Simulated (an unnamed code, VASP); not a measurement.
# CdCl2 in two plane-wave programs, part 3 of 3

Aim: how closely do two programs agree when they are given the same cell, functional and k mesh?  The cell comes out of the VASP series on this material, whose earlier steps may have relaxed, scaled or displaced it; both programs get it as it stands.

VASP 6.6.1 and the unnamed code.

So far: The starting structure; the unnamed code: zone-centre phonons, PBEsol; VASP: zone-centre phonons, PBEsol.

## (4) Differences

Known differences besides the PAW data sets themselves: the data sets hold 34 valence electrons in the unnamed code (default PAW (the set named soft_2) files) and 26 in VASP; the cutoff is 420 eV in the unnamed code and 400 eV in VASP; the unnamed code makes its cores anew for this functional, VASP keeps those of its PBE data sets; VASP leaves aspherical gradient terms in its spheres out (LASPH is not set), the unnamed code keeps them. Total energies have different zeros and are not compared.

The two programs side by side:

```
                                     quantity  unnamed  VASP  difference
                                        ε∞ xx    3.23   3.21     +0.58 %
                                        ε∞ yy    3.23   3.21     +0.58 %
                                        ε∞ zz    2.88   2.87     +0.26 %
Born charge of Cd1 (mean of the diagonal) (e)    2.10   2.10        0.00
Born charge of Cl2 (mean of the diagonal) (e)   -1.05  -1.05        0.00
                           mode 4 to 5 (cm⁻¹)    53.1   50.0        +3.1
                                mode 6 (cm⁻¹)   206.2  208.4     -1.02 %
                                mode 7 (cm⁻¹)   212.8  216.6     -1.71 %
                           mode 8 to 9 (cm⁻¹)   234.4  239.8     -2.26 %
```

## (5) Further runs

An all-electron run, which needs no data sets, serves as referee.

```
                              run  difference in mode 4 to 5 (cm⁻¹)
                         as above                               3.1
The unnamed code's all-electron LAPW method                               2.9
```

The further unnamed-code run took 14 min on 4 threads of Arm Neoverse N1, shared host.

## (6) VASP: band structure, HSE06

The same path points are solved in both programs, so levels can be compared one by one.

Contents of INCAR:

```
SYSTEM = CdCl2
PREC = Accurate
ENCUT = 400
EDIFF = 1E-06
NELM = 100
ISMEAR = 0
SIGMA = 0.02
LREAL = .FALSE.
ALGO = Normal
LHFCALC = .TRUE.
AEXX = 0.25
GGA = PE
HFSCREEN = 0.2
LASPH = .TRUE.
NBANDS = 19
PRECFOCK = Fast
LORBIT = 11
LWAVE = .FALSE.
LCHARG = .FALSE.
KPAR = 4
ISIF = 2
```

Contents of POSCAR:

```
CdCl2
1.0
    4.0770760000      0.0000000000      0.0000000000
    0.0000000000      4.0770760000      0.0000000000
    0.0000000000      0.0000000000      5.3465560000
Cd Cl
1 2
Direct
    0.5000000000      0.5000000000      0.5000000000
    0.0000000000      0.5000000000      0.2354569280
    0.5000000000      0.0000000000      0.7645430720
```

Contents of KPOINTS:

```
Automatic mesh
0
Gamma
4 4 4
0 0 0
```

Contents of KPOINTS_OPT:

```
Line mode
8
Line-mode
Reciprocal
  0.00000000   0.00000000   0.00000000 GAMMA
  0.00000000   0.50000000   0.00000000 X

  0.00000000   0.50000000   0.00000000 X
  0.50000000   0.50000000   0.00000000 M

  0.50000000   0.50000000   0.00000000 M
  0.00000000   0.00000000   0.00000000 GAMMA

  0.00000000   0.00000000   0.00000000 GAMMA
  0.00000000   0.00000000   0.50000000 Z

  0.00000000   0.00000000   0.50000000 Z
  0.00000000   0.50000000   0.50000000 R

  0.00000000   0.50000000   0.50000000 R
  0.50000000   0.50000000   0.50000000 A

  0.50000000   0.50000000   0.50000000 A
  0.00000000   0.00000000   0.50000000 Z

  0.00000000   0.50000000   0.00000000 X
  0.00000000   0.50000000   0.50000000 R

  0.50000000   0.50000000   0.00000000 M
  0.50000000   0.50000000   0.50000000 A
```

The projector-augmented-wave data sets are Cd and Cl (PBE family, release 64).

Started as:

```bash
$ mpirun -np 4 vasp_std
```

Numbers of over 12 decimals in the logs are rounded to 6 here.

Log:

```text
[banner, memory and clock lines left out]
running    4 mpi-ranks, on    1 nodes
[...]
LDA part: xc-table for (Slater+PW92), standard interpolation
 found WAVECAR, reading the header
 POSCAR, INCAR and KPOINTS ok, starting setup
[...]
reading WAVECAR
 the WAVECAR file was read successfully
 initial charge from wavefunction
 entering main loop
       N       E                     dE             d eps       ncg     rms          rms(c)
DAV:   1    -0.964421335858E+01   -0.96442E+01   -0.46914E-01   687   0.567E+00    0.159E+00
DAV:   2    -0.964839838758E+01   -0.41850E-02   -0.37362E-02   797   0.211E+00    0.918E-01
DAV:   3    -0.964686132224E+01    0.15371E-02   -0.34945E-03   870   0.580E-01    0.559E-01
DAV:   4    -0.964659467829E+01    0.26664E-03   -0.61600E-04   750   0.198E-01    0.343E-01
DAV:   5    -0.964653489810E+01    0.59780E-04   -0.88246E-05   763   0.727E-02    0.206E-01
DAV:   6    -0.964651420370E+01    0.20694E-04   -0.15739E-05   791   0.323E-02    0.122E-01
[...]
DAV:   8    -0.964650578836E+01    0.17985E-05   -0.20716E-06   656   0.111E-02    0.427E-02
DAV:   9    -0.964650549296E+01    0.29540E-06   -0.86283E-07   584   0.734E-03
   1 F= -.96465055E+01 E0= -.96465055E+01  d E =-.133964E-30
 Start KPOINTS_OPT (optional k-point list driver)
k-point batch [1-18\72]
       N       E                     dE             ncg
DAV:   1    -0.138826720527E+03   -0.97353E+04      684
DAV:   2    -0.345311645553E+04   -0.33143E+04      775
DAV:   3    -0.373426546849E+04   -0.28115E+03      787
DAV:   4    -0.374010882460E+04   -0.58434E+01      824
DAV:   5    -0.374017429992E+04   -0.65475E-01      812
DAV:   6    -0.374017542740E+04   -0.11275E-02      860
DAV:   7    -0.374017545028E+04   -0.22883E-04      870
DAV:   8    -0.374017545079E+04   -0.50650E-06      643
[...]
k-point batch [55-72\72]
       N       E                     dE             ncg
DAV:   1    -0.198663618845E+03   -0.11980E+05      692
DAV:   2    -0.348571285095E+04   -0.32870E+04      770
DAV:   3    -0.375163270812E+04   -0.26592E+03      786
DAV:   4    -0.375701580014E+04   -0.53831E+01      868
DAV:   5    -0.375707470319E+04   -0.58903E-01      871
DAV:   6    -0.375707562042E+04   -0.91723E-03      875
DAV:   7    -0.375707564042E+04   -0.19995E-04      880
DAV:   8    -0.375707564089E+04   -0.46770E-06      669
```

Parts of OUTCAR (step 6):

```text
  Total        0.3364507      0.3364507      0.4012597      0.0000000      0.0000000      0.0000000
  in kB        6.0654114      6.0654114      7.2337643      0.0000000      0.0000000      0.0000000
  external PRESSURE =       6.4548623 kB  Pullay stress =       0.0000000 kB

 POSITION                                       TOTAL-FORCE (eV/Angst)
 -----------------------------------------------------------------------------------
      2.03854      2.03854      2.67328        -0.000000     -0.000000      0.000000
      0.00000      2.03854      1.25888         0.000000      0.000000     -0.074532
      2.03854      0.00000      4.08767         0.000000     -0.000000      0.074532
 -----------------------------------------------------------------------------------
    total drift:                                0.000002      0.000001      0.000020

  FREE ENERGIE OF THE ION-ELECTRON SYSTEM (eV)
  ---------------------------------------------------
  free  energy   TOTEN  =        -9.6465054930 eV

  energy  without entropy=       -9.6465054930  energy(sigma->0) =       -9.64650549

[... 1 part as in an earlier step ...]

[... 2 further parts left out ...]
[key lines of the parts left out:]
E-fermi :  -2.2709
```

The run ends at a pressure of 0.65 GPa, with forces up to 0.075 eV/Å.

## (7) the unnamed code: band structure, HSE06

The same cell, functional, mesh and smearing now go to the unnamed code, which takes its cutoff from its data sets.

The cell comes out of the VASP series on this material, whose earlier steps may have relaxed, scaled or displaced it; both programs get it as it stands.

Contents of input.yaml:

```yaml
crystal:
  lattice:
    - [4.077076, 0.0, 0.0]
    - [0.0, 4.077076, 0.0]
    - [0.0, 0.0, 5.346556]
  atoms:
    - { symbol: Cd, position: [0.5, 0.5, 0.5] }
    - { symbol: Cl, position: [0.0, 0.5, 0.235456928] }
    - { symbol: Cl, position: [0.5, 0.0, 0.764543072] }
hamiltonian:
  xc: { exchange: pbe, correlation: pbe, exx: { coeff: 0.25, omega: 0.2 } }
  pseudopotentials: { kind: paw }
kpoints:
  mp_grid: { grid: [4, 4, 4] }
  band_path:
    path:
      - [0.0, 0.0, 0.0]
      - [0.0, 0.42857, 0.0]
      - [0.28571, 0.5, 0.0]
      - [0.28571, 0.28571, 0.0]
      - [0.0, 0.0, 0.07143]
      - [0.0, 0.0, 0.5]
      - [0.0, 0.42857, 0.5]
      - [0.35714, 0.5, 0.5]
      - [0.28571, 0.28571, 0.5]
      - [0.0, 0.5, 0.14286]
      - [0.5, 0.5, 0.0]
      - [0.5, 0.5, 0.5]
    npoints: 1
scf:
  occupations: { method: gaussian, width: 0.02 }
  n_extra_bands: 7
output:
  forces: true
  stress: true
  eigenvalues: true
  write_density: true
  write_potential: true
  elf: true
  volumetric_format: npy
```

Started as:

```bash
$ dft run input.yaml --threads 4 --pin off --max-ram 9216MiB --backend cpu --events-out ev --progress --plain --runs-dir out
```

Log:

```text
[...]
--- Band table (eV; the first three rows and the last of 18) ---
  k-point 0: bands = [... 13 lower, -0.2457, 1.0896, 1.0976, 1.0976, 5.6210, 8.5299, 10.7888, 12.4030, ... 3 higher]
  k-point 1: bands = [... 13 lower, -0.1158, 0.7126, 0.9537, 0.9537, 6.2740, 8.6231, 11.0999, 12.4930, ... 3 higher]
  k-point 2: bands = [... 13 lower, 0.0632, 0.3279, 0.7608, 0.7608, 7.0974, 8.4813, 11.7850, 12.2906, ... 3 higher]
  k-point 17: bands = [... 13 lower, -0.3012, -0.3012, -0.0634, 0.2843, 9.0885, 10.2373, 10.2373, 12.7204, ... 3 higher]
[key lines of the parts left out:]
Free energy (F): -10421.818480 eV
Fermi energy:    3.359367 eV
P = ⅓ Tr σ = 0.7158 GPa (7.158 kbar)
```

The job ended after 2.3 min (4 threads of Arm Neoverse N1, shared host; peak memory 1.4 GiB).

## (8) Side by side

What differs besides the data sets and the points named for the pairs above, as far as they apply: exact exchange at q = 0 is treated differently, which shows on coarse meshes; VASP keeps PBE cores, the unnamed code makes them for the functional; VASP takes a coarser grid for exact exchange (PRECFOCK = Fast). Total energies have different zeros and are not compared.

The two programs side by side:

```
                     quantity  unnamed  VASP  difference
               pressure (GPa)    0.72   0.65       +0.07
gap over the path points (eV)   4.523  4.526      -0.003
```

Forces (eV/Å; atoms numbered as in POSCAR):

```
atom       unnamed x, y, z          VASP x, y, z
 Cd1   0.000, 0.000, 0.000   0.000, 0.000, 0.000
 Cl2  0.000, 0.000, -0.024  0.000, 0.000, -0.075
 Cl3   0.000, 0.000, 0.024   0.000, 0.000, 0.075
```

Levels at points of the path, from each program's valence-band top (eV; 4 filled, then empty):

```
k (reciprocal lattice)                                  unnamed                                     VASP
     0.000 0.000 0.000     -1.34 -0.01 0.00 0.00 4.52 7.43 9.69     -1.34 -0.01 0.00 0.00 4.53 7.43 9.71
     0.000 0.429 0.000   -1.08 -0.87 -0.86 -0.26 6.55 9.06 9.43   -1.08 -0.86 -0.86 -0.26 6.56 9.06 9.44
     0.286 0.500 0.000   -1.39 -1.14 -1.07 -0.49 7.25 8.21 8.60   -1.40 -1.15 -1.07 -0.50 7.25 8.22 8.60
     0.286 0.286 0.000   -1.50 -1.01 -0.72 -0.43 6.71 8.86 8.88   -1.50 -1.01 -0.72 -0.43 6.71 8.87 8.89
     0.000 0.000 0.071   -1.33 -0.05 -0.01 -0.01 4.59 7.45 9.72   -1.33 -0.05 -0.01 -0.01 4.59 7.45 9.74
     0.000 0.000 0.500  -1.03 -0.77 -0.34 -0.34 6.00 7.38 10.69  -1.03 -0.77 -0.34 -0.34 6.01 7.38 10.72
     0.000 0.429 0.500  -0.79 -0.36 -0.29 -0.28 5.97 8.96 10.08  -0.79 -0.37 -0.29 -0.29 5.97 8.97 10.09
     0.357 0.500 0.500   -1.69 -1.10 -0.94 -0.65 7.70 9.25 9.27   -1.70 -1.10 -0.95 -0.65 7.70 9.26 9.28
     0.286 0.286 0.500   -1.35 -1.13 -0.45 -0.32 7.06 9.42 9.81   -1.36 -1.13 -0.46 -0.32 7.06 9.44 9.83
     0.000 0.500 0.143   -0.85 -0.82 -0.82 -0.28 6.52 9.02 9.65   -0.85 -0.82 -0.81 -0.29 6.53 9.02 9.67
```

The forces differ by 24 meV/Å r.m.s., which is 67.8 % of the r.m.s. force of 0.04 eV/Å (both taken over all components). Among the levels compared (up to four filled and three empty ones at each point), filled levels agree within 7 meV and empty ones within 35 meV. The unnamed code's pressure holds a Pulay correction of 0.06 GPa; VASP's holds none.

## (9) Further runs

The difference is large enough to ask for its cause, so further runs change the set-up of one program at a time, as the table lists.

```
                                        run  r.m.s. force difference (meV/Å)
                                   as above                               24
         cores kept as stored, as VASP does                               25
   unnamed's larger PAW set (cutoff 900 eV)                               22
norm-conserving potentials (cutoff 1071 eV)                               12
```

Wall times of the further runs, in the table's order: the unnamed code 99 s, the unnamed code 7.1 min and the unnamed code 5.7 min, on 4 threads of Arm Neoverse N1, shared host.

## (10) Results

| Quantity | Value |
| --- | --- |
| difference in mode 4 to 5 (zone-centre phonons, PBEsol) | 3.1 cm⁻¹ |
| difference in mode 8 to 9 (zone-centre phonons, PBEsol) | -2.3 % |
| r.m.s. force difference (band structure, HSE06) | 24 meV/Å |

In words: The r.m.s. force difference is 24 meV/Å (band structure, HSE06), beyond the 12 meV/Å picked in this series as the mark of a large difference. Among the rows given in per cent, the largest difference of the zone-centre phonons, PBEsol pair is in mode 8 to 9, -2.3 %. For zone-centre phonons, PBEsol: no further run halves the difference in mode 4 to 5; only the unnamed code's side was varied. The all-electron run, which needs no data set, lies 2.9 cm⁻¹ from VASP and 0.21 cm⁻¹ from the unnamed code's PAW result, so it sides with the unnamed code. For band structure, HSE06: norm-conserving potentials (cutoff 1071 eV) cuts the r.m.s. force difference from 24 to 12 meV/Å; whether that points to the cause isn't shown, since only the unnamed code's side was varied. Differences of this kind measure data sets and numerical settings, not the functional's error against experiment.

[Lines on the potential files, build, host, timing and source positions are cut from VASP's logs without a mark.]

[Logs are printed without paths, hosts, clocks, repeated set-up lines and the standing remarks that a program may print on its own settings, such as how far it seeks lower states.]

[Hosts, paths, dates, database ids (printed as entryN), source tags and the programs' standing remarks are cut or masked in the printed files.]
